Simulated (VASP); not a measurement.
# Ni3GeC (Pm-3m) in VASP: notebook

The runs below take Ni3GeC through band structure, relaxation of the atoms, with RPBE+D3(BJ)+U, PBEsol+rVV10+U.

All numbers are computed with VASP 6.6.1; they aren't measurements. Logs are shortened: lines on timing, memory, paths and dates and some standing lists are left out, and cuts for length are marked.

### Step 1. The structure

Symmetry: Pm-3m, No. 221, cubic system. The conventional cell has a = 3.809 Å, b = 3.809 Å, c = 3.809 Å, α = 90.00°, β = 90.00°, γ = 90.00°. Around Ge (site symmetry m-3m) lie 12 Ni at 2.69 Å. Ni (site symmetry 4/mmm) is surrounded by 2 C at 1.90 Å. Around C (site symmetry m-3m) lie 6 Ni at 1.90 Å.

The cell comes from a database or a generator and needn't be the stable form of this composition.

### Step 2. Band structure, RPBE+D3(BJ)+U, collinear spin, antiferromagnetic start, spin-orbit coupling

The input, INCAR:

```
SYSTEM = Ni3GeC
ALGO     = Fast           ! electronic algorithm
EDIFF    = 1E-5           ! SCF threshold, eV
ENCUT    = 520            ! plane-wave cutoff, eV
GGA      = RP             ! functional
GGA_COMPAT= .False.      
ISIF     = 2              ! what is computed and relaxed
ISMEAR   = 2              ! smearing method
IVDW     = 12             ! dispersion correction
LASPH    = .True.         ! aspherical terms in the spheres
LCHARG   = .False.        ! write CHGCAR
LDAU     = .True.         ! DFT+U
LDAUJ    = 0 0.9 0      
LDAUL    = -1 2 -1        ! shell
LDAUPRINT= 1            
LDAUTYPE = 1            
LDAUU    = 0 7 0          ! U, eV
LMAXMIX  = 4              ! l up to which the mixer works
LORBIT   = 11             ! projections on sites
LORBMOM  = .True.       
LREAL    = .False.        ! projectors in reciprocal space
LSORBIT  = .True.         ! spin-orbit coupling
LWAVE    = .False.        ! write WAVECAR
MAGMOM   = 0 0 0 1 0 0 -1 0 0 1 0 0 0 0 0 ! initial moments
NBANDS   = 81             ! bands
NELECT   = 66.5         
NELM     = 150            ! most SCF steps
PREC     = Accurate       ! precision mode
SIGMA    = 0.01           ! smearing width, eV
```

The input, KPOINTS:

```
k-points
0
Gamma
  5 5 5
  0 0 0
```

The input, POSCAR:

```
Ni3GeC
1.0
    3.8087090000      0.0000000000      0.0000000000
    0.0000000000      3.8087090000      0.0000000000
    0.0000000000      0.0000000000      3.8087090000
Ge Ni C
1 3 1
Direct
    0.0000000000      0.0000000000      0.0000000000
    0.5000000000      0.0000000000      0.5000000000
    0.5000000000      0.5000000000      0.0000000000
    0.0000000000      0.5000000000      0.5000000000
    0.5000000000      0.5000000000      0.5000000000
```

The input, KPOINTS_OPT:

```
path GXMGRX,MR
10
line-mode
reciprocal
 0.0000000000  0.0000000000  0.0000000000  G
 0.0000000000  0.5000000000  0.0000000000  X

 0.0000000000  0.5000000000  0.0000000000  X
 0.5000000000  0.5000000000  0.0000000000  M

 0.5000000000  0.5000000000  0.0000000000  M
 0.0000000000  0.0000000000  0.0000000000  G

 0.0000000000  0.0000000000  0.0000000000  G
 0.5000000000  0.5000000000  0.5000000000  R

 0.5000000000  0.5000000000  0.5000000000  R
 0.0000000000  0.5000000000  0.0000000000  X

 0.5000000000  0.5000000000  0.0000000000  M
 0.5000000000  0.5000000000  0.5000000000  R
```

Potentials or basis: VASP PAW PBE potentials, release 64 (Ge_d, Ni_pv, C).

Run with:

```console
$ cat potpaw_PBE.64/Ge_d/POTCAR potpaw_PBE.64/Ni_pv/POTCAR potpaw_PBE.64/C/POTCAR > POTCAR
$ mpirun -np 1 vasp_ncl > vasp.out
```

OUTCAR:

```text
SYSTEM = Ni3GeC
   EDIFF = 1E-5
   ENCUT = 520
   GGA = RP
   ISIF = 2
   ISMEAR = 2
   IVDW = 12
   LASPH = .True.
   LORBIT = 11
   LREAL = .False.
   LSORBIT = .True.
   NELECT = 66.5
   NELM = 150
   PREC = Accurate
 IVDW          = 12

 ion  position               nearest neighbor table
   1  0.000  0.000  0.000-   2 2.69   3 2.69   4 2.69   2 2.69   4 2.69   3 2.69   4 2.69   4 2.69
                             2 2.69   3 2.69   2 2.69   3 2.69
   2  0.500  0.000  0.500-   5 1.90   5 1.90   1 2.69   1 2.69   1 2.69   1 2.69
   3  0.500  0.500  0.000-   5 1.90   5 1.90   1 2.69   1 2.69   1 2.69   1 2.69
   4  0.000  0.500  0.500-   5 1.90   5 1.90   1 2.69   1 2.69   1 2.69   1 2.69
   5  0.500  0.500  0.500-   2 1.90   3 1.90   4 1.90   3 1.90   2 1.90   4 1.90

  LATTYP: Found a simple cubic cell.
 ALAT       =     3.8087090000

  Lattice vectors:

 A1 = (   3.8087090000,   0.0000000000,   0.0000000000)
 A2 = (   0.0000000000,   3.8087090000,   0.0000000000)
 A3 = (   0.0000000000,   0.0000000000,   3.8087090000)

Analysis of symmetry for initial positions (statically):
=====================================================================
 Subroutine PRICEL returns:
 Original cell was already a primitive cell.

 Routine SETGRP: Setting up the symmetry group for a
 simple cubic supercell.

 Subroutine GETGRP returns: Found 48 space group operations
 (whereof 48 operations were pure point group operations)
 out of a pool of 48 trial point group operations.

The static configuration has the point symmetry O_h .

Analysis of symmetry for dynamics (positions and initial velocities):
=====================================================================
 Subroutine PRICEL returns:
 Original cell was already a primitive cell.

 Routine SETGRP: Setting up the symmetry group for a
 simple cubic supercell.

 Subroutine GETGRP returns: Found 48 space group operations
 (whereof 48 operations were pure point group operations)
 out of a pool of 48 trial point group operations.

The dynamic configuration has the point symmetry O_h .

Analysis of structural, dynamic, and magnetic symmetry:
=====================================================================
 Subroutine PRICEL returns:
 Original cell was already a primitive cell.

 Routine SETGRP: Setting up the symmetry group for a
 simple cubic supercell.

 Subroutine GETGRP returns: Found  4 space group operations
 (whereof  4 operations were pure point group operations)
 out of a pool of 48 trial point group operations.

The overall configuration has the point symmetry C_2h.

 Subroutine INISYM returns: Found  4 space group operations
 (whereof  4 operations are pure point group operations),
 and found     1 'primitive' translations

[... 2297 lines left out ...]

 orbital moment (x)

 # of ion     p       d       tot
 ----------------------------------------
  1        -0.003   0.001  -0.002
  2        -0.000   0.035   0.034
  3        -0.000   0.045   0.044
  4        -0.000   0.041   0.041
  5         0.004   0.000   0.004
 ----------------------------------------
            0.000   0.121   0.122

 orbital moment (y)

 # of ion     p       d       tot
 ----------------------------------------
  1         0.000   0.000   0.000
  2        -0.000  -0.000  -0.000
  3        -0.000  -0.000  -0.000
  4         0.000   0.000   0.000
  5         0.000   0.000   0.000
 ----------------------------------------
           -0.000  -0.000  -0.000

 orbital moment (z)

 # of ion     p       d       tot
 ----------------------------------------
  1         0.000  -0.000  -0.000
  2         0.000   0.000   0.000
  3         0.000   0.000   0.000
  4         0.000  -0.000  -0.000
  5         0.000   0.000   0.000
 ----------------------------------------
            0.000  -0.000  -0.000

 Spin-Orbit-Coupling matrix elements

 Ion:    1  E_soc:     -0.0137893
 l=   1
     0.0000000    -0.0012551    -0.0013860
    -0.0012551     0.0000000    -0.0013518
    -0.0013860    -0.0013518     0.0000000
 l=   2
     0.0000000    -0.0001966     0.0000000    -0.0001979    -0.0007674
    -0.0001966     0.0000000    -0.0005814    -0.0001972    -0.0001922
     0.0000000    -0.0005814     0.0000000    -0.0005772     0.0000000
    -0.0001979    -0.0001972    -0.0005772     0.0000000    -0.0001919
    -0.0007674    -0.0001922     0.0000000    -0.0001919     0.0000000
 l=   3
     0.0000000     0.0000000     0.0000000     0.0000000     0.0000000     0.0000000     0.0000000
     0.0000000     0.0000000     0.0000000     0.0000000     0.0000000     0.0000000     0.0000000
     0.0000000     0.0000000     0.0000000     0.0000000     0.0000000     0.0000000     0.0000000
     0.0000000     0.0000000     0.0000000     0.0000000     0.0000000     0.0000000     0.0000000
[... 69 lines left out ...]
 l=   2
     0.0000000     0.0000000     0.0000000     0.0000000     0.0000000
     0.0000000     0.0000000     0.0000000     0.0000000     0.0000000
     0.0000000     0.0000000     0.0000000     0.0000000     0.0000000
     0.0000000     0.0000000     0.0000000     0.0000000     0.0000000
     0.0000000     0.0000000     0.0000000     0.0000000     0.0000000
 l=   3
     0.0000000     0.0000000     0.0000000     0.0000000     0.0000000     0.0000000     0.0000000
     0.0000000     0.0000000     0.0000000     0.0000000     0.0000000     0.0000000     0.0000000
     0.0000000     0.0000000     0.0000000     0.0000000     0.0000000     0.0000000     0.0000000
     0.0000000     0.0000000     0.0000000     0.0000000     0.0000000     0.0000000     0.0000000
     0.0000000     0.0000000     0.0000000     0.0000000     0.0000000     0.0000000     0.0000000
     0.0000000     0.0000000     0.0000000     0.0000000     0.0000000     0.0000000     0.0000000
     0.0000000     0.0000000     0.0000000     0.0000000     0.0000000     0.0000000     0.0000000

 total charge

# of ion       s       p       d       tot
------------------------------------------
    1        1.186   1.061  10.045  12.293
    2        0.258   6.250   8.372  14.879
    3        0.262   6.249   8.370  14.881
    4        0.260   6.250   8.371  14.880
    5        0.890   1.535   0.000   2.425
--------------------------------------------------
tot          2.857  21.344  35.157  59.358

 magnetization (x)

# of ion       s       p       d       tot
------------------------------------------
    1        0.023   0.004  -0.000   0.027
    2        0.007   0.006   0.138   0.151
    3        0.002   0.006   0.096   0.104
    4        0.006   0.006   0.132   0.144
    5        0.003   0.061   0.000   0.063
--------------------------------------------------
tot          0.041   0.082   0.366   0.489

 magnetization (y)

# of ion       s       p       d       tot
------------------------------------------
    1        0.000   0.000   0.000   0.000
    2        0.000   0.000   0.000   0.000
    3        0.000   0.000   0.000   0.000
    4        0.000   0.000   0.000   0.000
    5        0.000   0.000   0.000   0.000
--------------------------------------------------
tot          0.000   0.000   0.000   0.000

 magnetization (z)

# of ion       s       p       d       tot
------------------------------------------
    1        0.000   0.000   0.000   0.000
    2        0.000   0.000   0.000   0.000
    3        0.000   0.000   0.000   0.000
    4        0.000   0.000   0.000   0.000
    5        0.000   0.000   0.000   0.000
--------------------------------------------------
tot          0.000   0.000   0.000   0.000
```

Run time: 15 min. Hardware: 1 thread of Intel Xeon Platinum 8259CL at 2.50GHz (Skylake/Cascade Lake), shared host; peak memory 0.58 GiB.

The run converged, but some of its settings lie outside the range that counts as converged (typed here: ISMEAR = 2; SIGMA = 0.01; EDIFF = 1e-05; NELECT = 66.5), so its numbers aren't taken as properties of the crystal.

What came out:

```
Free energy                                           : -19.5521 eV
Net moment                                            : 0.51 μB per cell
Valence electrons inside the program's atomic spheres : Ge 12.29; Ni 14.88; C 2.42
Dispersion energy per atom                            : -1.862 eV
```

Caveat: the cell is charged against a uniform background, so pressure and absolute levels hang on convention; the result breaks the symmetry of the cell; the PAW data sets were made with another functional, which shifts forces and pressure a little; the U is typed as a test and isn't derived for this compound.

### Step 3. Relaxation of the atoms, PBEsol+rVV10+U, non-collinear spin, antiferromagnetic start, spin-orbit coupling (cell strained at random at fixed volume)

The input, INCAR:

```
  PREC = Accurate
  ENCUT = 500
  EDIFF = 1E-7
  ISMEAR = -1
  SIGMA = 0.05
  LREAL = F
  LASPH = T
  NELM = 120
  ALGO = Fast
  ISIF = 2
  LWAVE = F
  LCHARG = F
  MAGMOM = 0 0 0 0 0 1 0 0 -1 0 0 1 0 0 0
  LORBIT = 11
  LSORBIT = T
  GGA_COMPAT = F
  LORBMOM = T
  LMAXMIX = 4
  LDAU = T
  LDAUTYPE = 2
  LDAUL = -1 2 -1
  LDAUU = 0 3.5 0
  LDAUJ = 0 0 0
  LDAUPRINT = 1
  GGA = PS
  LUSE_VDW = T
  IVDW_NL = 2
  BPARAM = 20.0
  CPARAM = 0.0093
  IBRION = 2
  NSW = 40
  EDIFFG = -0.005
```

The input, KPOINTS:

```
Automatic mesh
0
Gamma
  5 5 5
```

Edit POSCAR of step 2 so:

```diff
@@ -2,5 +2,5 @@
 1.0
-    3.8087090000      0.0000000000      0.0000000000
-    0.0000000000      3.8087090000      0.0000000000
-    0.0000000000      0.0000000000      3.8087090000
+    3.7853260000     -0.0287480000     -0.0660140000
+   -0.0287480000      3.8194340000      0.0040710000
+   -0.0660140000      0.0040710000      3.8228480000
 Ge Ni C
```

Potentials or basis: VASP PAW PBE potentials, release 64 (Ge, Ni, C).

Run with:

```console
$ cat potpaw_PBE.64/Ge/POTCAR potpaw_PBE.64/Ni/POTCAR potpaw_PBE.64/C/POTCAR > POTCAR
$ mpirun -np 1 vasp_ncl > vasp.out
```

OUTCAR:

```text
PREC = Accurate
   ENCUT = 500
   EDIFF = 1E-7
   ISMEAR = -1
   LREAL = F
   LASPH = T
   NELM = 120
   ISIF = 2
   LORBIT = 11
   LSORBIT = T
   GGA = PS
   IVDW_NL = 2
   BPARAM = 20.0
   IBRION = 2
   NSW = 40
   EDIFFG = -0.005

 ion  position               nearest neighbor table
   1  0.000  0.000  0.000-   2 2.64   2 2.64   3 2.67   3 2.67   4 2.70   4 2.70   4 2.71   4 2.71
                             3 2.71   3 2.71   2 2.74   2 2.74
   2  0.500  0.000  0.500-   5 1.91   5 1.91   1 2.64   1 2.64   4 2.67   4 2.67   3 2.70   3 2.70
                             3 2.71   3 2.71   4 2.71   4 2.71   1 2.74   1 2.74
   3  0.500  0.500  0.000-   5 1.91   5 1.91   4 2.64   4 2.64   1 2.67   1 2.67   2 2.70   2 2.70
                             2 2.71   2 2.71   1 2.71   1 2.71   4 2.74   4 2.74
   4  0.000  0.500  0.500-   5 1.89   5 1.89   3 2.64   3 2.64   2 2.67   2 2.67   1 2.70   1 2.70
                             1 2.71   1 2.71   2 2.71   2 2.71   3 2.74   3 2.74
   5  0.500  0.500  0.500-   4 1.89   4 1.89   2 1.91   2 1.91   3 1.91   3 1.91

  LATTYP: Found a triclinic cell.
 ALAT       =     3.8234200989
 B/A-ratio  =     1.4315225334
 C/A-ratio  =     1.7132431585
 COS(alpha) =     0.0009138557
 COS(beta)  =     0.5623119829
 COS(gamma) =     0.7225626989

  Lattice vectors:

 A1 = (  -0.0660140000,   0.0040710000,   3.8228480000)
 A2 = (  -3.8513400000,   0.0328190000,   3.8888620000)
 A3 = (   3.7480600000,  -3.8441110000,   3.7527630000)

Analysis of symmetry for initial positions (statically):
=====================================================================
 Subroutine PRICEL returns:
 Original cell was already a primitive cell.

 Routine SETGRP: Setting up the symmetry group for a
 triclinic supercell.

 Subroutine GETGRP returns: Found  2 space group operations
 (whereof  2 operations were pure point group operations)
 out of a pool of  2 trial point group operations.

The static configuration has the point symmetry S_2 .

Analysis of symmetry for dynamics (positions and initial velocities):
[... 1628 lines left out ...]
 ----------------------------------------
            0.000   0.000   0.000

 orbital moment (z)

 # of ion     p       d       tot
 ----------------------------------------
  1         0.000   0.000   0.000
  2        -0.000   0.000   0.000
  3         0.000   0.000   0.000
  4        -0.000   0.000   0.000
  5         0.000   0.000   0.000
 ----------------------------------------
            0.000   0.000   0.000

 Spin-Orbit-Coupling matrix elements

 Ion:    1  E_soc:     -0.0085327
 l=   1
     0.0000000    -0.0013667    -0.0013850
    -0.0013667     0.0000000    -0.0013908
    -0.0013850    -0.0013908     0.0000000
 l=   2
     0.0000000    -0.0000121     0.0000000    -0.0000124    -0.0000292
    -0.0000121     0.0000000    -0.0000219    -0.0000119    -0.0000073
     0.0000000    -0.0000219     0.0000000    -0.0000219     0.0000000
    -0.0000124    -0.0000119    -0.0000219     0.0000000    -0.0000071
    -0.0000292    -0.0000073     0.0000000    -0.0000071     0.0000000
 l=   3
     0.0000000     0.0000000     0.0000000     0.0000000     0.0000000     0.0000000     0.0000000
     0.0000000     0.0000000     0.0000000     0.0000000     0.0000000     0.0000000     0.0000000
     0.0000000     0.0000000     0.0000000     0.0000000     0.0000000     0.0000000     0.0000000
     0.0000000     0.0000000     0.0000000     0.0000000     0.0000000     0.0000000     0.0000000
[... 69 lines left out ...]
 l=   2
     0.0000000     0.0000000     0.0000000     0.0000000     0.0000000
     0.0000000     0.0000000     0.0000000     0.0000000     0.0000000
     0.0000000     0.0000000     0.0000000     0.0000000     0.0000000
     0.0000000     0.0000000     0.0000000     0.0000000     0.0000000
     0.0000000     0.0000000     0.0000000     0.0000000     0.0000000
 l=   3
     0.0000000     0.0000000     0.0000000     0.0000000     0.0000000     0.0000000     0.0000000
     0.0000000     0.0000000     0.0000000     0.0000000     0.0000000     0.0000000     0.0000000
     0.0000000     0.0000000     0.0000000     0.0000000     0.0000000     0.0000000     0.0000000
     0.0000000     0.0000000     0.0000000     0.0000000     0.0000000     0.0000000     0.0000000
     0.0000000     0.0000000     0.0000000     0.0000000     0.0000000     0.0000000     0.0000000
     0.0000000     0.0000000     0.0000000     0.0000000     0.0000000     0.0000000     0.0000000
     0.0000000     0.0000000     0.0000000     0.0000000     0.0000000     0.0000000     0.0000000

 total charge

# of ion       s       p       d       tot
------------------------------------------
    1        1.161   0.995   0.078   2.234
    2        0.426   0.543   8.639   9.608
    3        0.425   0.541   8.639   9.605
    4        0.431   0.557   8.644   9.632
    5        0.875   1.490   0.000   2.365
--------------------------------------------------
tot          3.318   4.127  26.000  33.444

 magnetization (x)

# of ion       s       p       d       tot
------------------------------------------
    1       -0.000  -0.000   0.000  -0.000
    2       -0.000  -0.000  -0.000  -0.000
    3       -0.000  -0.000  -0.000  -0.000
    4       -0.000  -0.000  -0.000  -0.000
    5        0.000  -0.000   0.000  -0.000
--------------------------------------------------
tot         -0.000  -0.000  -0.000  -0.000

 magnetization (y)

# of ion       s       p       d       tot
------------------------------------------
    1        0.000   0.000  -0.000   0.000
    2        0.000   0.000   0.000   0.000
    3        0.000   0.000   0.000   0.000
    4        0.000   0.000   0.000   0.000
    5        0.000   0.000   0.000   0.000
--------------------------------------------------
tot          0.000   0.000   0.000   0.000

 magnetization (z)

# of ion       s       p       d       tot
------------------------------------------
    1        0.000   0.000  -0.000   0.000
    2        0.000   0.000   0.000   0.000
    3        0.000   0.000   0.000   0.000
    4        0.000   0.000   0.000   0.000
    5       -0.000   0.000   0.000   0.000
--------------------------------------------------
tot          0.000   0.000   0.000   0.001
```

It took 9.9 min on 1 thread of Intel Xeon Platinum 8259CL at 2.50GHz (Skylake/Cascade Lake), shared host; peak memory 0.53 GiB.

What came out:

```
Free energy                                           : -26.1791 eV
Pressure after relaxing                               : -14.1 GPa
Net moment                                            : 0.00 μB per cell
Valence electrons inside the program's atomic spheres : Ge 2.23; Ni 9.61, 9.63; C 2.37
```

Stress tensor (GPa, compression positive):
```
-13.21  -0.01   0.13
 -0.01 -14.56   0.14
  0.13   0.14 -14.60
```

Final structure:
```
Ge Ni C
1.0
     3.78533   -0.02875   -0.06601
    -0.02875    3.81943    0.00407
    -0.06601    0.00407    3.82285
Ge Ni C
1 3 1
Direct
  0.00000 0.00000 0.00000
  0.50000 0.00000 0.50000
  0.50000 0.50000 0.00000
  0.00000 0.50000 0.50000
  0.50000 0.50000 0.50000
```

Moments on the atoms (μB; x, y, z):
```
Ge  0.00 0.00 0.00
Ni  0.00 0.00 0.00
Ni  0.00 0.00 0.00
Ni  0.00 0.00 0.00
C   0.00 0.00 0.00
```

Caveat: the relaxation stopped at its first step, so nothing moved; the PAW data sets were made with another functional, which shifts forces and pressure a little; the U is typed as a test and isn't derived for this compound. The state reached can hang on the start; a lower one may exist.
